**Q:** SnO nanoparticles made by hydrolysis, mostly 10–20 nm across, give a Raman line at 208.6 cm⁻¹ under a 633 nm laser kept weak to avoid oxidation. The source is "Synergetic Improvement of Stability and Conductivity of Hybrid Composites formed by PEDOT:PSS and SnO Nanoparticles" (2020, doi:10.3390/molecules25030695). What must a calculation reproduce?

**A:** The crystal's only $A_{1g}$ mode: the two tin planes of a layer move oppositely along $c$ while oxygen rests. This is the target:

| quantity, as the paper describes it | measured | unit | conditions | method | source |
| --- | --- | --- | --- | --- | --- |
| Raman mode: A1g | 208.6 | cm⁻¹ | – | Raman spectroscopy, 633 nm laser | this paper |

**Q:** Which levels of theory suit it?

**A:** The mode feels both the bonds within a layer and the weak contact between layers. LDA is the simple start, expected to pull the layers too close. PBE+D3(BJ) adds dispersion at almost no cost. r2SCAN should describe the bonds better but lacks long-range dispersion, which rev-vdW-DF2 includes through the density; both usually cost more per step. Phonons with plain PBE did not finish in time, so the effect of D3 alone is not isolated. The VASP results are:

| quantity | level | computed | measured | computed − measured | CPU time in min (processor) |
| --- | --- | --- | --- | --- | --- |
| Raman A1g mode (cm⁻¹) | LDA | 215.3 | 208.6 | +6.7 (+3.2 %) | 25 (Xeon 8259CL) |
|  | PBE+D3(BJ) | 205.1 |  | −3.5 (−1.7 %) | 26 (Xeon 8375C) |
|  | r2SCAN | 215.6 |  | +7.0 (+3.4 %) | 69 (EPYC 9R14) |
|  | rev-vdW-DF2 | 205.5 |  | −3.1 (−1.5 %) | 21 (Xeon 6975P) |

The processors differ, so these times do not rank the levels by cost.

**Q:** So PBE+D3(BJ) and rev-vdW-DF2 are the better choices?

**A:** The table cannot show that. The calculations are harmonic, and anharmonic motion typically lowers such a mode by roughly 1–3 % (recalled). A sound harmonic value should therefore lie somewhat above the measured line. This allowance, which assumes a sample near room temperature, covers anything from about a third to most of the excess of LDA and r2SCAN, and deepens the deficit of the other two. The paper states no sample temperature, wavenumber calibration or error for this line, so misses of a few cm⁻¹ cannot be weighed strictly. Bulk SnO is usually quoted at 210 cm⁻¹ or a little above (recalled), so particle size or calibration may have lowered the line by an amount not negligible beside the smaller misses; that too would count for LDA and r2SCAN.

**Q:** How is such a run set up?

**A:** The first step relaxes the cell; the second displaces atoms (`IBRION = 6`) and builds the force constants. In the LDA output, mode 7 is the $A_{1g}$ mode, identified by its eigenvector.

The input:

```
=== INCAR.step1 ===
SYSTEM = SnO
PREC     = Accurate       ! precision mode
ENCUT    = 600            ! plane-wave cutoff, eV
EDIFF    = 1E-8           ! SCF threshold, eV
ISMEAR   = 0              ! smearing method
SIGMA    = 0.03           ! smearing width, eV
LREAL    = .False.        ! projectors in reciprocal space
LASPH    = .True.         ! aspherical terms in the spheres
NELM     = 80             ! most SCF steps
ALGO     = Fast           ! electronic algorithm
ISIF     = 3              ! what is computed and relaxed
LWAVE    = .False.        ! write WAVECAR
LCHARG   = .False.        ! write CHGCAR
KPAR     = 2
IBRION   = 2              ! ionic algorithm
NSW      = 40             ! ionic steps
EDIFFG   = -0.002         ! ionic threshold
=== INCAR.step2 ===
SYSTEM = SnO
PREC     = Accurate       ! precision mode
ENCUT    = 600            ! plane-wave cutoff, eV
EDIFF    = 1E-8           ! SCF threshold, eV
ISMEAR   = 0              ! smearing method
SIGMA    = 0.03           ! smearing width, eV
LREAL    = .False.        ! projectors in reciprocal space
LASPH    = .True.         ! aspherical terms in the spheres
NELM     = 80             ! most SCF steps
ALGO     = Fast           ! electronic algorithm
ISIF     = 2              ! what is computed and relaxed
LWAVE    = .False.        ! write WAVECAR
LCHARG   = .False.        ! write CHGCAR
KPAR     = 2
IBRION   = 6              ! ionic algorithm
NFREE    = 2
POTIM    = 0.015          ! step
NSW      = 1              ! ionic steps
=== KPOINTS ===
regular mesh
0
Gamma
  8 8 6
  0 0 0
=== POSCAR at the start ===
SnO
1.0
    3.7676347665      0.0000000000      0.0000000000
    0.0000000000      3.7676347665      0.0000000000
    0.0000000000      0.0000000000      4.6340962480
  Sn              O
     2     2
Direct
     0.5000000000000000    0.0000000000000000    0.2479354366317779
     0.0000000000000000    0.5000000000000000    0.7520645633682221
     0.0000000000000000    0.0000000000000000    0.0000000000000000
     0.5000000000000000    0.5000000000000000    0.0000000000000000
=== PAW datasets ===
Sn_d O (LDA set)
[the cell comes from an earlier relaxation]
```

Launched with:

```
cp INCAR.step1 INCAR
mpirun -np 2 vasp_std > vasp.out
cp CONTCAR POSCAR
cp INCAR.step2 INCAR
mpirun -np 2 vasp_std > vasp.out
```

Output ([...] marks what is left out):

```
--- OSZICAR ---
[last line of the first step]
   4 F= -.25737971E+02 E0= -.25737844E+02  d E =-.592980E-06
--- OUTCAR ---
 The point group associated with its full space group is D_4h.
 Subroutine INISYM returns: Found 16 space group operations
 Found     60 irreducible k-points:
[...]
   1 f  =   14.232325 THz    89.424336 2PiTHz  474.739264 cm-1    58.860141 meV
   2 f  =   14.232325 THz    89.424336 2PiTHz  474.739264 cm-1    58.860141 meV
   3 f  =   11.061951 THz    69.504289 2PiTHz  368.986974 cm-1    45.748534 meV
   4 f  =   10.803344 THz    67.879415 2PiTHz  360.360782 cm-1    44.679023 meV
   5 f  =    8.414447 THz    52.869528 2PiTHz  280.675730 cm-1    34.799340 meV
   6 f  =    8.414447 THz    52.869528 2PiTHz  280.675730 cm-1    34.799340 meV
   7 f  =    6.455457 THz    40.560832 2PiTHz  215.330866 cm-1    26.697613 meV
   8 f  =    3.585679 THz    22.529486 2PiTHz  119.605381 cm-1    14.829171 meV
   9 f  =    3.585679 THz    22.529486 2PiTHz  119.605381 cm-1    14.829171 meV
  10 f/i=    0.002971 THz     0.018666 2PiTHz    0.099097 cm-1     0.012286 meV
  11 f/i=    0.002971 THz     0.018666 2PiTHz    0.099097 cm-1     0.012286 meV
  12 f/i=    0.003328 THz     0.020909 2PiTHz    0.111005 cm-1     0.013763 meV
```

It took 13 min of wall time (25 min of CPU time) on 2 MPI ranks of Intel Xeon Platinum 8259CL at 2.50GHz (Skylake/Cascade Lake), shared host; peak memory 0.46 GiB.

At LDA and PBE+D3(BJ) the cell is metallic on this mesh, although the paper gives SnO an indirect gap of 0.7 eV. Mesh and smearing had been chosen for a semiconductor, so both frequencies carry an untested error; a denser mesh would measure it. On 12×12×10 points a dielectric run found a gap of only 0.07 eV at PBE+D3(BJ), while LDA stayed metallic. The LDA dielectric run was discarded for that reason, and r2SCAN and rev-vdW-DF2 have no linear-response run. Neither omission affects $A_{1g}$, which carries no dipole.

The r2SCAN run changes the functional, the electronic algorithm, the datasets and the starting cell:

The input, as changes against the previous one (- removed, + added):

```diff
-INCAR.step1: ALGO = Fast
+INCAR.step1: ALGO = Normal
+INCAR.step1: LMIXTAU = T
+INCAR.step1: METAGGA = R2SCAN
-INCAR.step2: ALGO = Fast
+INCAR.step2: ALGO = Normal
+INCAR.step2: LMIXTAU = T
+INCAR.step2: METAGGA = R2SCAN
-POSCAR: 3.76763 0.00000 0.00000
-POSCAR: 0.00000 3.76763 0.00000
-POSCAR: 0.00000 0.00000 4.63410
+POSCAR: 3.81259 0.00000 0.00000
+POSCAR: 0.00000 3.81259 0.00000
+POSCAR: 0.00000 0.00000 4.90003
-POSCAR: 0.50000 0.00000 0.24794
-POSCAR: 0.00000 0.50000 0.75206
+POSCAR: 0.50000 0.00000 0.23501
+POSCAR: 0.00000 0.50000 0.76499
-PAW: Sn_d O (LDA set)
+PAW: Sn_d O (PBE set)
```

Launched with:

```
cp INCAR.step1 INCAR
mpirun -np 2 vasp_std > vasp.out
cp CONTCAR POSCAR
cp INCAR.step2 INCAR
mpirun -np 2 vasp_std > vasp.out
```

Output ([...] marks what is left out):

```
--- OSZICAR ---
[last line of the first step]
   1 F= -.66913309E+02 E0= -.66913309E+02  d E =-.669133E+02
--- OUTCAR ---
 The point group associated with its full space group is D_4h.
 Subroutine INISYM returns: Found 16 space group operations
 Found     60 irreducible k-points:
[...]
   1 f  =   14.066702 THz    88.383692 2PiTHz  469.214657 cm-1    58.175177 meV
   2 f  =   14.066702 THz    88.383692 2PiTHz  469.214657 cm-1    58.175177 meV
   3 f  =   11.539699 THz    72.506069 2PiTHz  384.922933 cm-1    47.724340 meV
   4 f  =   10.565916 THz    66.387611 2PiTHz  352.441036 cm-1    43.697100 meV
   5 f  =    7.901947 THz    49.649400 2PiTHz  263.580596 cm-1    32.679814 meV
   6 f  =    7.901947 THz    49.649400 2PiTHz  263.580596 cm-1    32.679814 meV
   7 f  =    6.463295 THz    40.610081 2PiTHz  215.592318 cm-1    26.730029 meV
   8 f  =    3.445593 THz    21.649302 2PiTHz  114.932624 cm-1    14.249823 meV
   9 f  =    3.445593 THz    21.649302 2PiTHz  114.932624 cm-1    14.249823 meV
  10 f/i=    0.007811 THz     0.049080 2PiTHz    0.260556 cm-1     0.032305 meV
  11 f/i=    0.007811 THz     0.049080 2PiTHz    0.260556 cm-1     0.032305 meV
  12 f/i=    0.019905 THz     0.125067 2PiTHz    0.663960 cm-1     0.082321 meV
```

Time: 35 min of wall time (69 min of CPU time) on 2 MPI ranks of AMD EPYC 9R14 (Zen 4), shared host; peak memory 0.5 GiB.

**Q:** The paper also assigns a line at 110.5 cm⁻¹ to $B_{1g}$. Does that fit?

**A:** Not with these calculations. The only $B_{1g}$ mode is pure oxygen motion, computed at 339–360 cm⁻¹. The lower $E_g$ mode comes at 119.6 (LDA), 111.5 (PBE+D3(BJ)), 114.9 (r2SCAN) and 111.2 cm⁻¹ (rev-vdW-DF2), so the line is probably $E_g$. If so, LDA is about 8 % too high there and r2SCAN about 4 %, both more than the thermal allowance covers, while PBE+D3(BJ) and rev-vdW-DF2 lie less than 1 % above the line. This second mode therefore speaks against LDA and leans towards those two, provided the new assignment is right. The case against r2SCAN is weak: its excess is only about 4 cm⁻¹ on a line with no stated calibration, and the mesh error of PBE+D3(BJ) is untested here too. This line, like the upper one, is usually quoted a few cm⁻¹ higher for bulk SnO (recalled); against that value r2SCAN would fall within the allowance and the other two slightly below the line, so the lean is fragile.

**Q:** What remains most uncertain?

**A:** How much of each miss comes from the relaxed cell. Against the median of database cells, LDA's volume is 5.9 % too small, which could raise the mode by several per cent; its modest $A_{1g}$ error may thus hide a cancellation. Yet r2SCAN is equally high in a cell 1.9 % too large. rev-vdW-DF2 is low in a cell 2.5 % too large, but PBE+D3(BJ) is just as low with the volume nearly right, its $c$ too short and its $a$ too long. Volume alone does not explain this pattern. Phonons at all four levels in one measured cell would separate geometry from functional.

1 further measured value of the paper is not compared: no like quantity was computed, the conditions lie outside the computed range, the units could not be converted, or the value follows from others.
